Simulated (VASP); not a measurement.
# AlAg (R-3m) in VASP: single point with PBEsol

Aim: the single point of AlAg with PBEsol.

All numbers are computed with VASP 6.6.1; they aren't measurements. Logs are shortened: lines on timing, memory, paths and dates and some standing lists are left out, and cuts for length are marked.

## (1) The cell of the first run

Symmetry: R-3m, No. 166, trigonal system. Conventional cell: a = 2.992 Å, b = 2.992 Å, c = 27.035 Å, α = 90.00°, β = 90.00°, γ = 120.00°. Al (site symmetry 3m) has 3 Ag at 2.78 Å and 9 Al at 2.82 to 2.99 Å within 3.7 Å. Ag (site symmetry 3m) has 3 Al at 2.78 Å and 9 Ag at 2.98 to 2.99 Å within 3.7 Å.

## (2) Single point, PBEsol

POSCAR

```
AlAg
1.0
    2.9921700000      0.0000000000      0.0000000000
   -1.4960850000      2.5913080000      0.0000000000
   -1.4960850000      0.8637690000      9.0116950000
Al Ag
2 2
Direct
    0.3745700000      0.6254300000      0.1237100000
    0.6254300000      0.3745700000      0.8762900000
    0.8782000000      0.1218000000      0.6346000000
    0.1218000000      0.8782000000      0.3654000000
```

INCAR.step1

```
  PREC = Accurate
  ENCUT = 520
  EDIFF = 1E-6
  ISMEAR = -1
  SIGMA = 0.0122
  LREAL = F
  LASPH = T
  NELM = 100
  ALGO = Normal
  ISIF = 2
  LWAVE = F
  LCHARG = T
  LMAXMIX = 4
  GGA = PS
  NBANDS = 22
```

KPOINTS.step1

```
regular mesh
0
Gamma
  10 10 10
```

INCAR.step2

```
  PREC = Accurate
  ENCUT = 520
  EDIFF = 1E-6
  ISMEAR = -5
  SIGMA = 0.0122
  LREAL = F
  LASPH = T
  NELM = 100
  ALGO = Normal
  ISIF = 2
  LWAVE = F
  LCHARG = F
  LMAXMIX = 4
  GGA = PS
  LORBIT = 11
  NEDOS = 1001
  ICHARG = 11
```

KPOINTS.step2

```
regular mesh
0
Gamma
  15 15 15
```

Potentials or basis: VASP PAW PBE potentials, release 64 (Al, Ag).

On the command line:

```sh
$ cat potpaw_PBE.64/Al/POTCAR potpaw_PBE.64/Ag/POTCAR > POTCAR
$ cp INCAR.step1 INCAR
$ cp KPOINTS.step1 KPOINTS
$ mpirun -np 1 vasp_std > vasp.out
$ cp INCAR.step2 INCAR
$ cp KPOINTS.step2 KPOINTS
$ mpirun -np 1 vasp_std > vasp.out
```

OUTCAR:

```text
PREC = Accurate
   ENCUT = 520
   EDIFF = 1E-6
   ISMEAR = -5
   LREAL = F
   LASPH = T
   NELM = 100
   ISIF = 2
   GGA = PS
   LORBIT = 11
   ICHARG = 11

 ion  position               nearest neighbor table
   1  0.375  0.625  0.124-   4 2.78   4 2.78   4 2.78   2 2.82   2 2.82   2 2.82
   2  0.625  0.375  0.876-   3 2.78   3 2.78   3 2.78   1 2.82   1 2.82   1 2.82
   3  0.878  0.122  0.635-   2 2.78   2 2.78   2 2.78   4 2.98   4 2.98   4 2.98
   4  0.122  0.878  0.365-   1 2.78   1 2.78   1 2.78   3 2.98   3 2.98   3 2.98

  LATTYP: Found a trigonal (rhomboedric) cell.
 ALAT       =     9.1757854034
 COS(alpha) =     0.9468309001

  Lattice vectors:

 A1 = (   0.0000000000,  -1.7275390000,   9.0116950000)
 A2 = (   1.4960850000,   0.8637690000,   9.0116950000)
 A3 = (  -1.4960850000,   0.8637690000,   9.0116950000)

Analysis of symmetry for initial positions (statically):
=====================================================================
 Subroutine PRICEL returns:
 Original cell was already a primitive cell.

 Routine SETGRP: Setting up the symmetry group for a
 trigonal (rhombohedral) supercell.

 Subroutine GETGRP returns: Found 12 space group operations
 (whereof 12 operations were pure point group operations)
 out of a pool of 12 trial point group operations.

The static configuration has the point symmetry D_3d.

Analysis of symmetry for dynamics (positions and initial velocities):
=====================================================================
 Subroutine PRICEL returns:
 Original cell was already a primitive cell.

 Routine SETGRP: Setting up the symmetry group for a
 trigonal (rhombohedral) supercell.

 Subroutine GETGRP returns: Found 12 space group operations
 (whereof 12 operations were pure point group operations)
 out of a pool of 12 trial point group operations.

The dynamic configuration has the point symmetry D_3d.

 Subroutine INISYM returns: Found 12 space group operations
 (whereof 12 operations are pure point group operations),
 and found     1 'primitive' translations

----------------------------------------------------------------------------------------

                                     Primitive cell

  volume of cell :      69.8734

  direct lattice vectors                    reciprocal lattice vectors
     2.992170000  0.000000000  0.000000000     0.334205610  0.192952748  0.036988979
    -1.496085000  2.591308000  0.000000000     0.000000000  0.385905496 -0.036988958
    -1.496085000  0.863769000  9.011695000     0.000000000  0.000000000  0.110966916

  length of vectors
     2.992170000  2.992181057  9.175784107     0.387675557  0.387674135  0.110966916

  position of ions in fractional coordinates (direct lattice)
     0.374570000  0.625430000  0.123710000
     0.625430000  0.374570000  0.876290000
     0.878200000  0.121800000  0.634600000
     0.121800000  0.878200000  0.365400000

  ion indices of the primitive-cell ions
   primitive index   ion index
                 1           1
                 2           2
                 3           3
                 4           4

----------------------------------------------------------------------------------------

 KPOINTS: regular mesh

Automatic generation of k-mesh.
 Grid dimensions read from file:
 generate k-points for:   15   15   15

 Generating k-lattice:

  Cartesian coordinates                     Fractional coordinates (reciprocal lattice)
     0.022280374  0.012863517  0.002465932     0.066666667  0.000000000  0.000000000
     0.000000000  0.025727033 -0.002465931     0.000000000  0.066666667  0.000000000
     0.000000000  0.000000000  0.007397794     0.000000000  0.000000000  0.066666667

  Length of vectors
     0.025845037  0.025844942  0.007397794

  Shift w.r.t. Gamma in fractional coordinates (k-lattice)
     0.000000000  0.000000000  0.000000000

 TETIRR: Found   1695 inequivalent tetrahedra from    20250

 Subroutine IBZKPT returns following result:
 ===========================================

 Found    344 irreducible k-points:

 Following reciprocal coordinates:
            Coordinates               Weight
  0.000000  0.000000  0.000000      1.000000
  0.066667  0.000000 -0.000000      6.000000
  0.133333  0.000000 -0.000000      6.000000
  0.200000  0.000000  0.000000      6.000000
  0.266667  0.000000 -0.000000      6.000000
  0.333333  0.000000 -0.000000      6.000000
[... 16 lines left out ...]
  0.133333  0.133333 -0.000000      6.000000
  0.200000  0.133333  0.000000     12.000000
 [... further k-points ...]
   k-points           NKPTS =    344   k-points in BZ     NKDIM =    344   number of bands    NBANDS=     18
   number of dos      NEDOS =   1001   number of ions     NIONS =      4
   total plane-waves  NPLWV =  40320
   dimension x,y,z NGX =    24 NGY =   24 NGZ =   70
   dimension x,y,z NGXF=    48 NGYF=   48 NGZF=  140
   ions per type =               2   2
   NGX,Y,Z   is equivalent  to a cutoff of  13.33, 13.33, 12.68 a.u.
   NGXF,Y,Z  is equivalent  to a cutoff of  26.67, 26.67, 25.37 a.u.
 SYSTEM =  unknown system
   PREC   = accura    normal or accurate (medium, high low for compatibility)
   ISTART =      0    job   : 0-new  1-cont  2-samecut
   ICHARG =     11    charge: 1-file 2-atom 10-const
   ISPIN  =      1    spin polarized calculation?
   LNONCOLLINEAR =      F non collinear calculations
   LSORBIT =      F    spin-orbit coupling
   LASPH  =      T    aspherical Exc in radial PAW
   ENCUT  =  520.0 eV  38.22 Ry    6.18 a.u.   5.56  5.56 17.06*2*pi/ulx,y,z
   NELM   =    100;   NELMIN=  2; NELMDL=  0     # of ELM steps
   EDIFF  = 0.1E-05   stopping-criterion for ELM
   LREAL  =      F    real-space projection
   EDIFFG = 0.1E-04   stopping-criterion for IOM
   NSW    =      0    number of steps for IOM
   IBRION =     -1    ionic relax: 0-MD 1-quasi-New 2-CG
   NFREE  =      0    steps in history (QN), initial steepest desc. (CG)
   ISIF   =      2    stress and relaxation
   ISYM   =      2    0-nonsym 1-usesym 2-fastsym
   POTIM  = 0.5000    time-step for ionic-motion
   TEBEG  =    0.0;   TEEND  =   0.0 temperature during run
   PSTRESS=    0.0 pullay stress
   NELECT =      28.0000    total number of electrons
   NUPDOWN=      -1.0000    fix difference up-down
   EMIN   =  10.00;   EMAX   =-10.00  energy-range for DOS
   EFERMI =   0.00;   METHOD = LEGACY
   ISMEAR =    -5;   SIGMA  =   0.01  broadening in eV -4-tet -1-fermi 0-gaus
   EFERMI_NEDOS =   21; number of points for ismear=-14 and -15
   IALGO  =     38    algorithm
   IMIX   =      4    mixing-type and parameters
     AMIX     =   0.40;   BMIX     =  1.00
     AMIX_MAG =   1.60;   BMIX_MAG =  1.00
  volume/ion in A,a.u.               =      17.47       117.88
  Fermi-wavevector in a.u.,A,eV,Ry     =   1.206953  2.280810 19.820080  1.456735
  Thomas-Fermi vector in A             =   2.342605
   LORBIT       =     11    0 simple, 1 ext, 2 COOP (PROOUT), +10 PAW based schemes
   GGA     = PS    functional components
   LHFCALC =     F    Hartree Fock is set to
   AEXX    =    0.0000 exact exchange contribution
   IVDW    =     0    specifies the selected vdW correction
   LEPSILON=     F    determine dielectric tensor
   LRPA    =     F    only Hartree local field effects (RPA)
 non-spin polarized calculation
 Fermi weights with tetrahedron method with Bloechl corrections
  energy-cutoff  :      520.00
  volume of cell :       69.87
 maximum number of plane-waves:      1921

 number of electron      28.0000000 magnetization

 Free energy of the ion-electron system (eV)
  ---------------------------------------------------
  ext. energy  EPLUGINS =         0.00000000
  ---------------------------------------------------
  free energy    TOTEN  =       -14.96204929 eV

  energy without entropy =      -14.96204929  energy(sigma->0) =      -14.96204929

 E-fermi :   7.7472     XC(G=0): -11.1602

 val. band max:        8.0253526001   @ k =   0.3333   0.4667   0.2000
 cond. band min:       7.4361697708   @ k =   0.2667   0.2667   0.1333
 fundamental gap:     -0.5891828293
 Fermi energy:         7.7471591423

 k-point     1 :       0.0000    0.0000    0.0000
  band No.  band energies     occupation
      1      -2.3538      2.00000
      2      -0.0807      2.00000
      3       0.9523      2.00000
      4       1.6533      2.00000
      5       2.6715      2.00000
      6       2.8597      2.00000
[... 10 lines left out ...]
     17      16.1559      0.00000
     18      17.4425      0.00000

 k-point     2 :       0.0667    0.0000   -0.0000
  band No.  band energies     occupation
      1      -2.2566      2.00000
      2       0.0010      2.00000
      3       1.0690      2.00000
      4       1.7083      2.00000
      5       2.6770      2.00000
      6       2.8336      2.00000
[... 10 lines left out ...]
     17      16.1915      0.00000
     18      16.3334      0.00000

 k-point     3 :       0.1333    0.0000   -0.0000
  band No.  band energies     occupation
      1      -1.9672      2.00000
      2       0.2386      2.00000
      3       1.3963      2.00000
      4       1.8516      2.00000
      5       2.6573      2.00000
      6       2.7759      2.00000
[... 10 lines left out ...]
     17      15.5909      0.00000
     18      16.0647      0.00000

 k-point     4 :       0.2000    0.0000    0.0000
  band No.  band energies     occupation
      1      -1.4914      2.00000
      2       0.6042      2.00000
      3       1.8017      2.00000
      4       2.0044      2.00000
      5       2.6035      2.00000
      6       2.6670      2.00000
[... 10 lines left out ...]
     17      14.2620      0.00000
     18      14.7581      0.00000

 k-point     5 :       0.2667    0.0000   -0.0000
  band No.  band energies     occupation
      1      -0.8424      2.00000
      2       1.0341      2.00000
      3       1.9070      2.00000
      4       2.0610      2.00000
      5       2.4336      2.00000
      6       2.7949      2.00000
[... 10 lines left out ...]
     17      12.3549      0.00000
     18      14.0891      0.00000

 k-point     6 :       0.3333    0.0000   -0.0000
  band No.  band energies     occupation
      1      -0.0515      2.00000
      2       1.4190      2.00000
      3       1.8128      2.00000
      4       1.9324      2.00000
      5       2.3279      2.00000
      6       3.0621      2.00000
[... 307 lines left out ...]
 k-point    21 :      -0.1333    0.0667    0.0000
  band No.  band energies     occupation
      1      -2.0613      2.00000
      2       0.1410      2.00000
      3       1.3154      2.00000
      4       1.8154      2.00000
      5       2.6664      2.00000
      6       2.7896      2.00000
[... 10 lines left out ...]
     17      14.9239      0.00000
     18      15.7826      0.00000

 k-point    22 :      -0.0667    0.0667    0.0000
  band No.  band energies     occupation
      1      -2.2556      2.00000
      2      -0.0102      2.00000
      3       1.0820      2.00000
      4       1.7110      2.00000
      5       2.6783      2.00000
      6       2.8330      2.00000
[... 10 lines left out ...]
     17      15.8365      0.00000
     18      16.5861      0.00000

 k-point    23 :       0.1333    0.1333   -0.0000
  band No.  band energies     occupation
      1      -1.2107      2.00000
      2       0.8119      2.00000
      3       2.0577      2.00000
      4       2.1517      2.00000
      5       2.4727      2.00000
      6       2.6190      2.00000
[... 10 lines left out ...]
     17      11.9471      0.00000
     18      14.4364      0.00000

 k-point    24 :       0.2000    0.1333    0.0000
  band No.  band energies     occupation
      1      -0.5660      2.00000
      2       1.1788      2.00000
      3       2.1525      2.00000
      4       2.2135      2.00000
      5       2.5104      2.00000
      6       2.5627      2.00000
[... 10 lines left out ...]
     17      11.2146      0.00000
     18      12.5805      0.00000

 [... further k-points ...]
[... 5 lines left out ...]
  --------------------------------------------------------------------------------------
  -------------------------------------------------------------------------------------
  Total       -2.9029142     -2.9029429     -3.2932189      0.0000000      0.0000001      0.0000000
  in kB      -66.5630180    -66.5636739    -75.5125945      0.0000000      0.0000028      0.0000000
  external PRESSURE =     -69.5464288 kB  Pullay stress =       0.0000000 kB

 VOLUME and BASIS-vectors are now :
 -----------------------------------------------------------------------------
  energy-cutoff  :      520.00
  volume of cell :       69.87
      direct lattice vectors                 reciprocal lattice vectors
     2.992170000  0.000000000  0.000000000     0.334205610  0.192952748  0.036988979
    -1.496085000  2.591308000  0.000000000     0.000000000  0.385905496 -0.036988958
    -1.496085000  0.863769000  9.011695000     0.000000000  0.000000000  0.110966916

 POSITION                                       TOTAL-FORCE (eV/Angst)
 -----------------------------------------------------------------------------------
     -0.00000      1.72754      1.11484         0.000000     -0.000000      0.196273
      0.00000      1.72754      7.89686        -0.000000      0.000000     -0.196273
      1.49609      0.86377      5.71882        -0.000000      0.000000     -0.047908
     -1.49609      2.59131      3.29287         0.000000     -0.000000      0.047908
 -----------------------------------------------------------------------------------
    total drift:                                0.000000     -0.000000     -0.000000

  FREE ENERGIE OF THE ION-ELECTRON SYSTEM (eV)
  ---------------------------------------------------
  free  energy   TOTEN  =       -14.9620492936 eV

  energy  without entropy=      -14.9620492936  energy(sigma->0) =      -14.96204929

 total charge

# of ion       s       p       d       tot
------------------------------------------
    1        0.426   0.324   0.000   0.751
    2        0.426   0.324   0.000   0.751
    3        0.415   0.327   9.107   9.850
    4        0.415   0.327   9.107   9.850
--------------------------------------------------
tot          1.683   1.303  18.214  21.200
```

Wall time 2.1 min (1 thread of Intel Xeon 6975P-C (Granite Rapids), shared host); peak memory 0.5 GiB.

Results:

| Item | Value |
| --- | --- |
| Valence electrons inside the program's atomic spheres | Al 0.75; Ag 9.85 |

Caveat: the PAW data sets were made with another functional, which shifts forces and pressure a little; tetrahedron occupations give inexact forces and stress in metals.
